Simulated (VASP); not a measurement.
# CaZn2Sb2 (P-3m1) in VASP: further runs, part 3 of 3

VASP 6.6.1. The steps go on from the part before.

## (6) Single point, r2SCAN

This run uses another cell than the first one, of 26.02 Å³/atom.

The input, POSCAR:

```
CaZn2Sb2
1.0
    4.4744785110     -0.0000000029      0.0000000000
   -2.2372392530      3.8750120606      0.0000000000
    0.0000000000      0.0000000000      7.5038874600
Ca Zn Sb
1 2 2
Direct
    0.0000000000      0.0000000000      0.0000000000
    0.3333333333      0.6666666667      0.6323648982
    0.6666666667      0.3333333333      0.3676351018
    0.3333333333      0.6666666667      0.2599775600
    0.6666666667      0.3333333333      0.7400224400
```

The input, INCAR.step1:

```
SYSTEM = CaZn2Sb2
PREC = Accurate
ENCUT = 520
ISMEAR = -1
SIGMA = 0.1
LREAL = .False.
LASPH = .True.
NELM = 60
NBANDS = 30
GGA = PE
ALGO = Normal
EDIFF = 1E-4
LWAVE = .True.
LCHARG = .False.
```

The input, INCAR.step2:

```
SYSTEM = CaZn2Sb2
PREC = Accurate
ENCUT = 520
EDIFF = 1E-6
ISMEAR = -1
SIGMA = 0.1
LREAL = .False.
LASPH = .True.
NELM = 60
ALGO = Normal
ISIF = 2
LWAVE = .False.
LCHARG = .False.
METAGGA = R2SCAN
LMIXTAU = .True.
NBANDS = 30
ISTART = 1
```

The input, KPOINTS:

```
Automatic mesh
0
Gamma
  9 9 5
  0 0 0
```

Potentials or basis: VASP PAW PBE potentials, release 64 (Ca_sv, Zn, Sb).

Started as:

```
> cat potpaw_PBE.64/Ca_sv/POTCAR potpaw_PBE.64/Zn/POTCAR potpaw_PBE.64/Sb/POTCAR > POTCAR
> cp INCAR.step1 INCAR
> mpirun -np 1 vasp_std > vasp.out
> cp INCAR.step2 INCAR
> mpirun -np 1 vasp_std > vasp.out
```

OUTCAR:

```text
SYSTEM = CaZn2Sb2
   PREC = Accurate
   ENCUT = 520
   EDIFF = 1E-6
   ISMEAR = -1
   LREAL = .False.
   LASPH = .True.
   NELM = 60
   ISIF = 2
   METAGGA = R2SCAN
   ISTART = 1

 ion  position               nearest neighbor table
   1  0.000  0.000  0.000-   4 3.24   5 3.24   4 3.24   5 3.24   5 3.24   4 3.24
   2  0.333  0.667  0.632-   5 2.71   5 2.71   5 2.71   4 2.79
   3  0.667  0.333  0.368-   4 2.71   4 2.71   4 2.71   5 2.79
   4  0.333  0.667  0.260-   3 2.71   3 2.71   3 2.71   2 2.79   1 3.24   1 3.24   1 3.24
   5  0.667  0.333  0.740-   2 2.71   2 2.71   2 2.71   3 2.79   1 3.24   1 3.24   1 3.24

  LATTYP: Found a hexagonal cell.
 ALAT       =     4.4744785110
 C/A-ratio  =     1.6770417919

  Lattice vectors:

 A1 = (   4.4744785110,  -0.0000000029,   0.0000000000)
 A2 = (  -2.2372392530,   3.8750120606,   0.0000000000)
 A3 = (   0.0000000000,   0.0000000000,   7.5038874600)

Analysis of symmetry for initial positions (statically):
=====================================================================
 Subroutine PRICEL returns:
 Original cell was already a primitive cell.

 Routine SETGRP: Setting up the symmetry group for a
 hexagonal supercell.

 Subroutine GETGRP returns: Found 12 space group operations
 (whereof 12 operations were pure point group operations)
 out of a pool of 24 trial point group operations.

The static configuration has the point symmetry D_3d.

Analysis of symmetry for dynamics (positions and initial velocities):
=====================================================================
 Subroutine PRICEL returns:
 Original cell was already a primitive cell.

 Routine SETGRP: Setting up the symmetry group for a
 hexagonal supercell.

 Subroutine GETGRP returns: Found 12 space group operations
 (whereof 12 operations were pure point group operations)
 out of a pool of 24 trial point group operations.

The dynamic configuration has the point symmetry D_3d.

 Subroutine INISYM returns: Found 12 space group operations
 (whereof 12 operations are pure point group operations),
 and found     1 'primitive' translations

----------------------------------------------------------------------------------------

                                     Primitive cell

  volume of cell :     130.1073

  direct lattice vectors                    reciprocal lattice vectors
     4.474478511 -0.000000003  0.000000000     0.223489731  0.129031856  0.000000000
    -2.237239253  3.875012061  0.000000000     0.000000000  0.258063713  0.000000000
     0.000000000  0.000000000  7.503887460     0.000000000  0.000000000  0.133264259

  length of vectors
     4.474478511  4.474478511  7.503887460     0.258063713  0.258063713  0.133264259

  position of ions in fractional coordinates (direct lattice)
     0.000000000  0.000000000  0.000000000
     0.333333333  0.666666667  0.632364898
     0.666666667  0.333333333  0.367635102
     0.333333333  0.666666667  0.259977560
     0.666666667  0.333333333  0.740022440

  ion indices of the primitive-cell ions
   primitive index   ion index
                 1           1
                 2           2
                 3           3
                 4           4
                 5           5

----------------------------------------------------------------------------------------

 KPOINTS: Automatic mesh

Automatic generation of k-mesh.
[... 25 lines left out ...]
  0.222222  0.000000  0.000000      6.000000
  0.333333  0.000000  0.000000      6.000000
  0.444444  0.000000  0.000000      6.000000
  0.111111  0.111111  0.000000      6.000000
[... 16 lines left out ...]
  0.222222  0.111111  0.200000     12.000000
 -0.111111  0.333333  0.200000     12.000000
 [... further k-points ...]
   k-points           NKPTS =     50   k-points in BZ     NKDIM =     50   number of bands    NBANDS=     30
   number of dos      NEDOS =    301   number of ions     NIONS =      5
   total plane-waves  NPLWV =  72576
   dimension x,y,z NGX =    36 NGY =   36 NGZ =   56
   dimension x,y,z NGXF=    72 NGYF=   72 NGZF=  112
   ions per type =               1   2   2
   NGX,Y,Z   is equivalent  to a cutoff of  13.38, 13.38, 12.41 a.u.
   NGXF,Y,Z  is equivalent  to a cutoff of  26.75, 26.75, 24.81 a.u.
 SYSTEM =  CaZn2Sb2
   PREC   = accura    normal or accurate (medium, high low for compatibility)
   ISTART =      1    job   : 0-new  1-cont  2-samecut
   ICHARG =      0    charge: 1-file 2-atom 10-const
   ISPIN  =      1    spin polarized calculation?
   LNONCOLLINEAR =      F non collinear calculations
   LSORBIT =      F    spin-orbit coupling
   LASPH  =      T    aspherical Exc in radial PAW
   ENCUT  =  520.0 eV  38.22 Ry    6.18 a.u.   8.32  8.32 13.95*2*pi/ulx,y,z
   NELM   =     60;   NELMIN=  2; NELMDL=  0     # of ELM steps
   EDIFF  = 0.1E-05   stopping-criterion for ELM
   LREAL  =      F    real-space projection
   EDIFFG = 0.1E-04   stopping-criterion for IOM
   NSW    =      0    number of steps for IOM
   IBRION =     -1    ionic relax: 0-MD 1-quasi-New 2-CG
   NFREE  =      0    steps in history (QN), initial steepest desc. (CG)
   ISIF   =      2    stress and relaxation
   ISYM   =      2    0-nonsym 1-usesym 2-fastsym
   POTIM  = 0.5000    time-step for ionic-motion
   TEBEG  =    0.0;   TEEND  =   0.0 temperature during run
   PSTRESS=    0.0 pullay stress
   NELECT =      44.0000    total number of electrons
   NUPDOWN=      -1.0000    fix difference up-down
   EMIN   =  10.00;   EMAX   =-10.00  energy-range for DOS
   EFERMI =   0.00;   METHOD = LEGACY
   ISMEAR =    -1;   SIGMA  =   0.10  broadening in eV -4-tet -1-fermi 0-gaus
   EFERMI_NEDOS =   21; number of points for ismear=-14 and -15
   IALGO  =     38    algorithm
   IMIX   =      4    mixing-type and parameters
     AMIX     =   0.40;   BMIX     =  1.00
     AMIX_MAG =   1.60;   BMIX_MAG =  1.00
  volume/ion in A,a.u.               =      26.02       175.60
  Fermi-wavevector in a.u.,A,eV,Ry     =   1.140578  2.155381 17.700077  1.300919
  Thomas-Fermi vector in A             =   2.277280
   LORBIT       =      0    0 simple, 1 ext, 2 COOP (PROOUT), +10 PAW based schemes
   METAGGA = R2SCAN    functional components
   LHFCALC =     F    Hartree Fock is set to
   AEXX    =    0.0000 exact exchange contribution
   IVDW    =     0    specifies the selected vdW correction
   LEPSILON=     F    determine dielectric tensor
   LRPA    =     F    only Hartree local field effects (RPA)
 non-spin polarized calculation
  energy-cutoff  :      520.00
  volume of cell :      130.11
 maximum number of plane-waves:      3524
 NGX is ok and might be reduce to    36
   NGX = 17   NGY = 17   NGZ = 27

 number of electron      43.9999981 magnetization

 Free energy of the ion-electron system (eV)
  ---------------------------------------------------
  ext. energy  EPLUGINS =         0.00000000
  ---------------------------------------------------
  free energy    TOTEN  =       -79.03013495 eV

  energy without entropy =      -79.02452953  energy(sigma->0) =      -79.02733224

 E-fermi :   4.5250     XC(G=0):  -9.9769

 val. band max:        4.4890259237   @ k =   0.0000   0.0000   0.0000
 cond. band min:       4.5320290496   @ k =   0.0000   0.0000   0.0000
 fundamental gap:      0.0430031258
 Fermi energy:         4.5250479033

 k-point     1 :       0.0000    0.0000    0.0000
  band No.  band energies     occupation
      1     -39.0664      2.00000
      2     -19.2213      2.00000
      3     -19.1781      2.00000
      4     -19.1781      2.00000
      5      -6.8556      2.00000
      6      -5.7104      2.00000
[... 781 lines left out ...]
     29       8.4403      0.00000
     30       9.2081      0.00000

 [... further k-points ...]

------------------------ aborting loop because EDIFF is reached ----------------------------------------

  FORCE on cell =-STRESS in cart. coord.  units (eV):
  Direction    XX          YY          ZZ          XY          YZ          ZX
  --------------------------------------------------------------------------------------
  -------------------------------------------------------------------------------------
  Total       -0.7024406     -0.7024406     -0.5158558      0.0000000      0.0000000     -0.0000000
  in kB       -8.6500457     -8.6500457     -6.3523887      0.0000000      0.0000000     -0.0000000
  external PRESSURE =      -7.8841600 kB  Pullay stress =       0.0000000 kB

 VOLUME and BASIS-vectors are now :
 -----------------------------------------------------------------------------
  energy-cutoff  :      520.00
  volume of cell :      130.11
      direct lattice vectors                 reciprocal lattice vectors
     4.474478511 -0.000000003  0.000000000     0.223489731  0.129031856  0.000000000
    -2.237239253  3.875012061  0.000000000     0.000000000  0.258063713  0.000000000
     0.000000000  0.000000000  7.503887460     0.000000000  0.000000000  0.133264259

 POSITION                                       TOTAL-FORCE (eV/Angst)
 -----------------------------------------------------------------------------------
      0.00000      0.00000      0.00000         0.000000      0.000000     -0.000000
      0.00000      2.58334      4.74520        -0.000000      0.000000      0.018478
      2.23724      1.29167      2.75869        -0.000000     -0.000000     -0.018478
      0.00000      2.58334      1.95084         0.000000      0.000000      0.000490
      2.23724      1.29167      5.55305         0.000000      0.000000     -0.000490
 -----------------------------------------------------------------------------------
    total drift:                               -0.000000      0.000000     -0.000000

  FREE ENERGIE OF THE ION-ELECTRON SYSTEM (eV)
  ---------------------------------------------------
  free  energy   TOTEN  =       -79.0301349514 eV

  energy  without entropy=      -79.0245295337  energy(sigma->0) =      -79.02733224
```

Wall time 5.5 min (1 thread of Intel Xeon 6975P-C (Granite Rapids), shared host); peak memory 0.42 GiB.

Results:

* Free energy: -79.0301 eV
* Pressure: -0.8 GPa
* Largest force: 0.018 eV/Å
* Band gap on the k mesh: 0.04 eV

Forces in eV/Å, atoms in the order of the input:
```
Ca   0.000  0.000  0.000
Zn   0.000  0.000  0.018
Zn   0.000  0.000 -0.018
Sb   0.000  0.000  0.000
Sb   0.000  0.000  0.000
```

Stress tensor (GPa, compression positive):
```
-0.87  0.00  0.00
 0.00 -0.87  0.00
 0.00  0.00 -0.64
```

Caveat: semilocal functionals underestimate gaps, and a narrow one can read as zero; the PAW data sets were made with another functional, which shifts forces and pressure a little; spin-orbit coupling is left out, which moves the levels of the heavy elements. A k mesh can miss the band edges.

## (7) Overview

| cell | gap on the mesh (eV) | pressure (GPa) | largest force (eV/Å) |
| --- | --- | --- | --- |
| a = 4.504, b = 4.504, c = 7.553 Å, angles 90.0, 90.0, 120.0°, 5 atoms, atomic positions A | none | -1.6 | 0.03 |
| a = 4.532, b = 4.532, c = 7.601 Å, angles 90.0, 90.0, 120.0°, 5 atoms, atomic positions B | none | -2.4 | 0.01 |
| a = 4.415, b = 4.415, c = 7.404 Å, angles 90.0, 90.0, 120.0°, 5 atoms, atomic positions C | 0.16 | 1.2 | 0.03 |
| a = 4.445, b = 4.445, c = 7.455 Å, angles 90.0, 90.0, 120.0°, 5 atoms, atomic positions D | 0.10 | 0.2 | 0.01 |
| a = 4.474, b = 4.474, c = 7.504 Å, angles 90.0, 90.0, 120.0°, 5 atoms, atomic positions E | 0.04 | -0.8 | 0.02 |

Alike in all rows: task single point; level r2SCAN; potentials or basis VASP PAW PBE potentials, release 64 (Ca_sv, Zn, Sb); no spin polarisation; k mesh 9 × 9 × 5; cutoff (eV) 520; smearing fermi-dirac 0.1 eV.

Caveats: semilocal functionals underestimate gaps, and a narrow one can read as zero; the PAW data sets were made with another functional, which shifts forces and pressure a little; spin-orbit coupling is left out, which moves the levels of the heavy elements.

Absolute energies hang on the potentials; compare differences alone.

The gap in the log of VASP goes by the Fermi energy; the results here count the filled bands.